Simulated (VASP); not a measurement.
## ScB2: electric field gradients with PBEsol

ScB2:

```
Sc B
1.0
     3.10743    0.00000    0.00000
    -1.55371    2.69111    0.00000
     0.00000    0.00000    3.47243
Sc B
1 2
Direct
  0.00000 0.00000 0.00000
  0.33333 0.66667 0.50000
  0.66667 0.33333 0.50000
```

* Program: VASP 6.6.1
* Task: electric field gradients
* Functional: PBEsol
* Potentials or basis: VASP PAW PBE potentials, release 64 (Sc_sv, B)
* Cutoff: 520 eV
* k mesh: 12 × 12 × 9
* Occupations: fermi-dirac, width 0.03 eV
* Spin: no spin polarisation
* Dipole correction: no
* Further INCAR settings: ALGO = Normal; EDIFF = 1e-08; NBANDS = 16

```json
{
  "Pressure": "3.8 GPa",
  "Band gap on the k mesh": "zero (an odd number of electrons rules out a gap without spin polarisation)",
  "Largest electric field gradient by atom": "Sc +12.6; B +7.2 V/Å²"
}
```

Stress tensor (GPa, compression positive):
```
4.24 0.00 0.00
0.00 4.24 0.00
0.00 0.00 2.93
```

Levels at points of the mesh, in eV from the Fermi level:
| k point | band 7 | band 8 | band 9 | band 10 | band 11 | band 12 |
| --- | --- | --- | --- | --- | --- | --- |
| (0.00, 0.00, 0.00) | -0.89 | -0.89 | -0.47 | 4.29 | 4.29 | 5.10 |
| (0.50, 0.00, 0.00) | -1.96 | -1.89 | -0.48 | 3.57 | 3.81 | 5.30 |

Electric field gradients, principal values (V/Å²):
```csv
atom,least,middle,greatest (by size)
1 Sc,-6.310,-6.311,12.620
2 B,-3.583,-3.583,7.167
3 B,-3.583,-3.583,7.167
```

Run time: 17 s on 1 thread of Intel(R) Xeon(R) 6975P-C (Granite Rapids) (shared host), peak memory 0.17 GiB.

Caveat: the cell stands under pressure; without QUAD_EFG the Cq values of the log hold for a quadrupole moment of 1 mb, not for the nuclei; the PAW data sets were made with another functional, which shifts forces and pressure a little.
